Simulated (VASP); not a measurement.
# CaPd (Pm-3m) in VASP: a series of runs

Runs on CaPd. Level: r2SCAN. Tasks: single point, relaxation of cell and atoms.

All numbers are computed with VASP 6.6.1; they aren't measurements. Logs are shortened: lines on timing, memory, paths and dates and some standing lists are left out, and cuts for length are marked.

## Step 1: The cell of the first run

Symmetry: Pm-3m, No. 221, cubic system. The conventional cell has a = 3.503 Å, b = 3.503 Å, c = 3.503 Å, α = 90.00°, β = 90.00°, γ = 90.00°. Ca (site symmetry m-3m) has 8 Pd at 3.03 Å and 6 Ca at 3.50 Å within 4.0 Å. Within 4.0 Å of Pd (site symmetry m-3m) lie 8 Ca at 3.03 Å and 6 Pd at 3.50 Å.

## Step 2: Single point, r2SCAN

File POSCAR:

```
CaPd
1.0
    3.5034297533      0.0000000000      0.0000000000
    0.0000000000      3.5034297533      0.0000000000
    0.0000000000      0.0000000000      3.5034297533
Ca Pd
1 1
Direct
    0.0000000000      0.0000000000      0.0000000000
    0.5000000000      0.5000000000      0.5000000000
```

File INCAR.step1:

```
ALGO = Normal ; EDIFF = 1E-4
ENCUT = 520 ; GGA = PE
ISMEAR = -1 ; LASPH = True
LCHARG = False ; LREAL = False
LWAVE = True ; NBANDS = 17
NELM = 100 ; PREC = Accurate
SIGMA = 0.08
```

File INCAR.step2:

```
ALGO = Normal ; EDIFF = 1E-6
ENCUT = 520 ; ISIF = 2
ISMEAR = -1 ; ISTART = 1
LASPH = True ; LCHARG = False
LMIXTAU = True ; LREAL = False
LWAVE = False ; METAGGA = R2SCAN
NBANDS = 17 ; NELM = 100
PREC = Accurate ; SIGMA = 0.08
```

File KPOINTS:

```
k-points
0
Gamma
  12 12 12
```

Potentials or basis: VASP PAW PBE potentials, release 64 (Ca_sv, Pd).

Run with:

```bash
> cat potpaw_PBE.64/Ca_sv/POTCAR potpaw_PBE.64/Pd/POTCAR > POTCAR
> cp INCAR.step1 INCAR
> mpirun -np 1 vasp_std > vasp.out
> cp INCAR.step2 INCAR
> mpirun -np 1 vasp_std > vasp.out
```

OUTCAR:

```text
EDIFF = 1E-6
   ENCUT = 520
   ISIF = 2
   ISMEAR = -1
   ISTART = 1
   LASPH = True
   LREAL = False
   METAGGA = R2SCAN
   NELM = 100
   PREC = Accurate

 ion  position               nearest neighbor table
   1  0.000  0.000  0.000-   2 3.03   2 3.03   2 3.03   2 3.03   2 3.03   2 3.03   2 3.03   2 3.03

   2  0.500  0.500  0.500-   1 3.03   1 3.03   1 3.03   1 3.03   1 3.03   1 3.03   1 3.03   1 3.03

  LATTYP: Found a simple cubic cell.
 ALAT       =     3.5034297533

  Lattice vectors:

 A1 = (   3.5034297533,   0.0000000000,   0.0000000000)
 A2 = (   0.0000000000,   3.5034297533,   0.0000000000)
 A3 = (   0.0000000000,   0.0000000000,   3.5034297533)

Analysis of symmetry for initial positions (statically):
=====================================================================
 Subroutine PRICEL returns:
 Original cell was already a primitive cell.

 Routine SETGRP: Setting up the symmetry group for a
 simple cubic supercell.

 Subroutine GETGRP returns: Found 48 space group operations
 (whereof 48 operations were pure point group operations)
 out of a pool of 48 trial point group operations.

The static configuration has the point symmetry O_h .

Analysis of symmetry for dynamics (positions and initial velocities):
=====================================================================
 Subroutine PRICEL returns:
 Original cell was already a primitive cell.

 Routine SETGRP: Setting up the symmetry group for a
 simple cubic supercell.

 Subroutine GETGRP returns: Found 48 space group operations
 (whereof 48 operations were pure point group operations)
 out of a pool of 48 trial point group operations.

The dynamic configuration has the point symmetry O_h .

 Subroutine INISYM returns: Found 48 space group operations
 (whereof 48 operations are pure point group operations),
 and found     1 'primitive' translations

----------------------------------------------------------------------------------------

                                     Primitive cell

  volume of cell :      43.0012

  direct lattice vectors                    reciprocal lattice vectors
     3.503429753  0.000000000  0.000000000     0.285434580  0.000000000  0.000000000
     0.000000000  3.503429753  0.000000000     0.000000000  0.285434580  0.000000000
     0.000000000  0.000000000  3.503429753     0.000000000  0.000000000  0.285434580

  length of vectors
     3.503429753  3.503429753  3.503429753     0.285434580  0.285434580  0.285434580

  position of ions in fractional coordinates (direct lattice)
     0.000000000  0.000000000  0.000000000
[... 72 lines left out ...]
   ISPIN  =      1    spin polarized calculation?
   LNONCOLLINEAR =      F non collinear calculations
   LSORBIT =      F    spin-orbit coupling
   LASPH  =      T    aspherical Exc in radial PAW
   ENCUT  =  520.0 eV  38.22 Ry    6.18 a.u.   6.51  6.51  6.51*2*pi/ulx,y,z
   NELM   =    100;   NELMIN=  2; NELMDL=  0     # of ELM steps
   EDIFF  = 0.1E-05   stopping-criterion for ELM
   LREAL  =      F    real-space projection
[... 7 lines left out ...]
   TEBEG  =    0.0;   TEEND  =   0.0 temperature during run
   PSTRESS=    0.0 pullay stress
   NELECT =      20.0000    total number of electrons
   NUPDOWN=      -1.0000    fix difference up-down
   EMIN   =  10.00;   EMAX   =-10.00  energy-range for DOS
   EFERMI =   0.00;   METHOD = LEGACY
   ISMEAR =    -1;   SIGMA  =   0.08  broadening in eV -4-tet -1-fermi 0-gaus
   EFERMI_NEDOS =   21; number of points for ismear=-14 and -15
   IALGO  =     38    algorithm
   IMIX   =      4    mixing-type and parameters
     AMIX     =   0.40;   BMIX     =  1.00
     AMIX_MAG =   1.60;   BMIX_MAG =  1.00
  volume/ion in A,a.u.               =      21.50       145.09
  Fermi-wavevector in a.u.,A,eV,Ry     =   1.268405  2.396939 21.889764  1.608852
  Thomas-Fermi vector in A             =   2.401502
   LORBIT       =      0    0 simple, 1 ext, 2 COOP (PROOUT), +10 PAW based schemes
   METAGGA = R2SCAN    functional components
   LHFCALC =     F    Hartree Fock is set to
   AEXX    =    0.0000 exact exchange contribution
   IVDW    =     0    specifies the selected vdW correction
   LEPSILON=     F    determine dielectric tensor
   LRPA    =     F    only Hartree local field effects (RPA)
 non-spin polarized calculation
  energy-cutoff  :      520.00
  volume of cell :       43.00
 maximum number of plane-waves:      1189
 NGX is ok and might be reduce to    28
   NGX = 13   NGY = 13   NGZ = 13

 number of electron      19.9999996 magnetization

 Free energy of the ion-electron system (eV)
  ---------------------------------------------------
  ext. energy  EPLUGINS =         0.00000000
  ---------------------------------------------------
  free energy    TOTEN  =       -31.30741671 eV

  energy without entropy =      -31.29398992  energy(sigma->0) =      -31.30070332

 E-fermi :   5.4384     XC(G=0): -11.1667

 val. band max:        5.4312385996   @ k =   0.5000   0.4167   0.0000
 cond. band min:       5.4697983203   @ k =   0.5000   0.4167   0.3333
 fundamental gap:      0.0385597207
 Fermi energy:         5.4384224182

 k-point     1 :       0.0000    0.0000    0.0000
  band No.  band energies     occupation
      1     -36.8835      2.00000
      2     -16.9453      2.00000
      3     -16.9453      2.00000
      4     -16.9453      2.00000
      5       0.0299      2.00000
      6       1.9148      2.00000
[... 457 lines left out ...]
      4     -16.9103      2.00000
      5       1.9612      2.00000
      6       2.1479      2.00000
[... 9 lines left out ...]
     16      12.1502      0.00000
     17      14.7853      0.00000

 [... further k-points ...]

------------------------ aborting loop because EDIFF is reached ----------------------------------------

  FORCE on cell =-STRESS in cart. coord.  units (eV):
  Direction    XX          YY          ZZ          XY          YZ          ZX
  --------------------------------------------------------------------------------------
  -------------------------------------------------------------------------------------
  Total        0.0969695      0.0969695      0.0969695      0.0000000     -0.0000000     -0.0000000
  in kB        3.6129787      3.6129787      3.6129787      0.0000000     -0.0000000     -0.0000000
  external PRESSURE =       3.6129787 kB  Pullay stress =       0.0000000 kB

 VOLUME and BASIS-vectors are now :
 -----------------------------------------------------------------------------
  energy-cutoff  :      520.00
  volume of cell :       43.00
      direct lattice vectors                 reciprocal lattice vectors
     3.503429753  0.000000000  0.000000000     0.285434580  0.000000000  0.000000000
     0.000000000  3.503429753  0.000000000     0.000000000  0.285434580  0.000000000
     0.000000000  0.000000000  3.503429753     0.000000000  0.000000000  0.285434580

 POSITION                                       TOTAL-FORCE (eV/Angst)
 -----------------------------------------------------------------------------------
      0.00000      0.00000      0.00000         0.000000      0.000000      0.000000
      1.75171      1.75171      1.75171         0.000000      0.000000      0.000000
 -----------------------------------------------------------------------------------
    total drift:                                0.000000      0.000000      0.000000

  FREE ENERGIE OF THE ION-ELECTRON SYSTEM (eV)
  ---------------------------------------------------
  free  energy   TOTEN  =       -31.3074167091 eV

  energy  without entropy=      -31.2939899233  energy(sigma->0) =      -31.30070332
```

Wall time 6.5 min (1 thread of Intel Xeon 8259CL, shared host); peak memory 0.22 GiB.

Results:

| Property | Result |
| --- | --- |
| Free energy | -31.3074 eV |
| Pressure | 0.4 GPa |
| Band gap on the k mesh | zero (bands 10 and 11 overlap by 0.90 eV) |

Caveat: the PAW data sets were made with another functional, which shifts forces and pressure a little.

## Step 3: Single point, r2SCAN

File POSCAR:

```
CaPd
1.0
    3.5034319150      0.0000000000      0.0000000000
    0.0000000000      3.5034319150      0.0000000000
    0.0000000000      0.0000000000      3.5034319150
Ca Pd
1 1
Direct
    0.0000000000      0.0000000000      0.0000000000
    0.5000000000      0.5000000000      0.5000000000
```

File INCAR.step1:

```
SYSTEM = CaPd
PREC     = Accurate       ! precision mode
ENCUT    = 520            ! plane-wave cutoff, eV
ISMEAR   = -1             ! smearing method
SIGMA    = 0.08           ! smearing width, eV
LREAL    = .False.        ! projectors in reciprocal space
LASPH    = .True.         ! aspherical terms in the spheres
NELM     = 60             ! most SCF steps
NBANDS   = 17             ! bands
GGA      = PE             ! functional
ALGO     = Normal         ! electronic algorithm
EDIFF    = 1E-4           ! SCF threshold, eV
LWAVE    = .True.         ! write WAVECAR
LCHARG   = .False.        ! write CHGCAR
```

File INCAR.step2:

```
SYSTEM = CaPd
PREC     = Accurate       ! precision mode
ENCUT    = 520            ! plane-wave cutoff, eV
EDIFF    = 1E-6           ! SCF threshold, eV
ISMEAR   = -1             ! smearing method
SIGMA    = 0.08           ! smearing width, eV
LREAL    = .False.        ! projectors in reciprocal space
LASPH    = .True.         ! aspherical terms in the spheres
NELM     = 60             ! most SCF steps
ALGO     = Normal         ! electronic algorithm
ISIF     = 2              ! what is computed and relaxed
LWAVE    = .False.        ! write WAVECAR
LCHARG   = .False.        ! write CHGCAR
METAGGA  = R2SCAN         ! meta-GGA
LMIXTAU  = .True.       
NBANDS   = 17             ! bands
ISTART   = 1
```

File KPOINTS:

```
Automatic mesh
0
Gamma
  12 12 12
  0 0 0
```

Potentials or basis: VASP PAW PBE potentials, release 64 (Ca_sv, Pd).

Run with:

```bash
> cat potpaw_PBE.64/Ca_sv/POTCAR potpaw_PBE.64/Pd/POTCAR > POTCAR
> cp INCAR.step1 INCAR
> mpirun -np 1 vasp_std > vasp.out
> cp INCAR.step2 INCAR
> mpirun -np 1 vasp_std > vasp.out
```

It took 6.2 min on 1 thread of Intel Xeon 8259CL, shared host; peak memory 0.21 GiB.

The run converged. Its results:

- Free energy: -31.3074 eV
- Pressure: 0.4 GPa
- Band gap on the k mesh: zero (bands 10 and 11 overlap by 0.90 eV)

Levels at points of the mesh, in eV from the Fermi level:
```tsv
k point	band 7	band 8	band 9	band 10	band 11	band 12	band 13	band 14
(0.00, 0.00, 0.00)	-3.52	-2.13	-2.13	-2.13	3.31	3.31	6.11	6.11
(0.50, 0.00, 0.00)	-2.39	-2.39	-1.99	-1.54	-0.37	2.57	3.78	3.78
(0.50, 0.50, 0.00)	-2.67	-2.67	-1.49	0.25	1.51	1.51	3.70	5.57
(0.50, 0.50, 0.50)	-2.97	-1.46	-1.46	0.49	0.49	0.49	4.85	6.75
```

Caveat: the PAW data sets were made with another functional, which shifts forces and pressure a little.

## Step 4: Relaxation of cell and atoms, r2SCAN

File POSCAR:

```
CaPd
1.0
    3.5056854800      0.0000000000      0.0000000000
    0.0000000000      3.5056854800      0.0000000000
    0.0000000000      0.0000000000      3.5056854800
Ca Pd
1 1
Direct
    0.0000000000      0.0000000000      0.0000000000
    0.5000000000      0.5000000000      0.5000000000
```

File INCAR.step1:

```
SYSTEM = CaPd
PREC = Accurate
ENCUT = 600
ISMEAR = -1
SIGMA = 0.08
LREAL = .FALSE.
LASPH = .TRUE.
NELM = 80
GGA = PE
ALGO = Normal
EDIFF = 1E-4
LWAVE = .TRUE.
LCHARG = .FALSE.
```

File INCAR.step2:

```
SYSTEM = CaPd
PREC = Accurate
ENCUT = 600
EDIFF = 1E-7
ISMEAR = -1
SIGMA = 0.08
LREAL = .FALSE.
LASPH = .TRUE.
NELM = 80
ALGO = Normal
ISIF = 3
LWAVE = .FALSE.
LCHARG = .FALSE.
METAGGA = R2SCAN
LMIXTAU = .TRUE.
IBRION = 2
NSW = 100
EDIFFG = -0.002
ISTART = 1
```

File KPOINTS:

```
regular mesh
0
G
  12 12 12
  0 0 0
```

Run with:

```bash
> cat potpaw_PBE.64/Ca_sv/POTCAR potpaw_PBE.64/Pd/POTCAR > POTCAR
> cp INCAR.step1 INCAR
> mpirun -np 1 vasp_std > vasp.out
> cp INCAR.step2 INCAR
> mpirun -np 1 vasp_std > vasp.out
```

Wall time 8.4 min (1 thread of Intel Xeon 8259CL, shared host); peak memory 0.23 GiB.

The run converged. Its results:

```
Free energy                           : -31.3086 eV
Relaxed volume                        : 21.63 Å³/atom
Relaxed cell                          : a = 3.510 Å, b = 3.510 Å, c = 3.510 Å, α = 90.00°, β = 90.00°, γ = 90.00°
Space group after relaxing (to 0.1 Å) : Pm-3m (No. 221)
Energy gained by relaxing             : 0.1 meV/atom
Ionic steps                           : 3
Pressure after relaxing               : 0.0 GPa
Band gap on the k mesh                : zero (bands 10 and 11 overlap by 0.91 eV)
```

The path:
```csv
step,energy change (eV),largest force (eV/Å),pressure (GPa),volume (Å³)
1,0.0000,0.0000,0.25,43.08
2,-0.0001,0.0000,-0.05,43.29
3,-0.0001,0.0000,0.01,43.25
```

Final structure:
```
CELL_PARAMETERS angstrom
3.51028 0.00000 0.00000
0.00000 3.51028 0.00000
0.00000 0.00000 3.51028
ATOMIC_POSITIONS crystal
Ca 0.00000 0.00000 0.00000
Pd 0.50000 0.50000 0.50000
```

Levels at points of the mesh, in eV from the Fermi level:
```
           k point  band 7  band 8  band 9  band 10  band 11  band 12  band 13  band 14
(0.00, 0.00, 0.00)   -3.50   -2.12   -2.12    -2.12     3.31     3.31     6.09     6.09
(0.50, 0.00, 0.00)   -2.38   -2.38   -1.98    -1.53    -0.37     2.58     3.77     3.77
(0.50, 0.50, 0.00)   -2.65   -2.65   -1.48     0.25     1.50     1.50     3.69     5.55
(0.50, 0.50, 0.50)   -2.95   -1.45   -1.45     0.50     0.50     0.50     4.82     6.72
```

Caveat: the PAW data sets were made with another functional, which shifts forces and pressure a little.
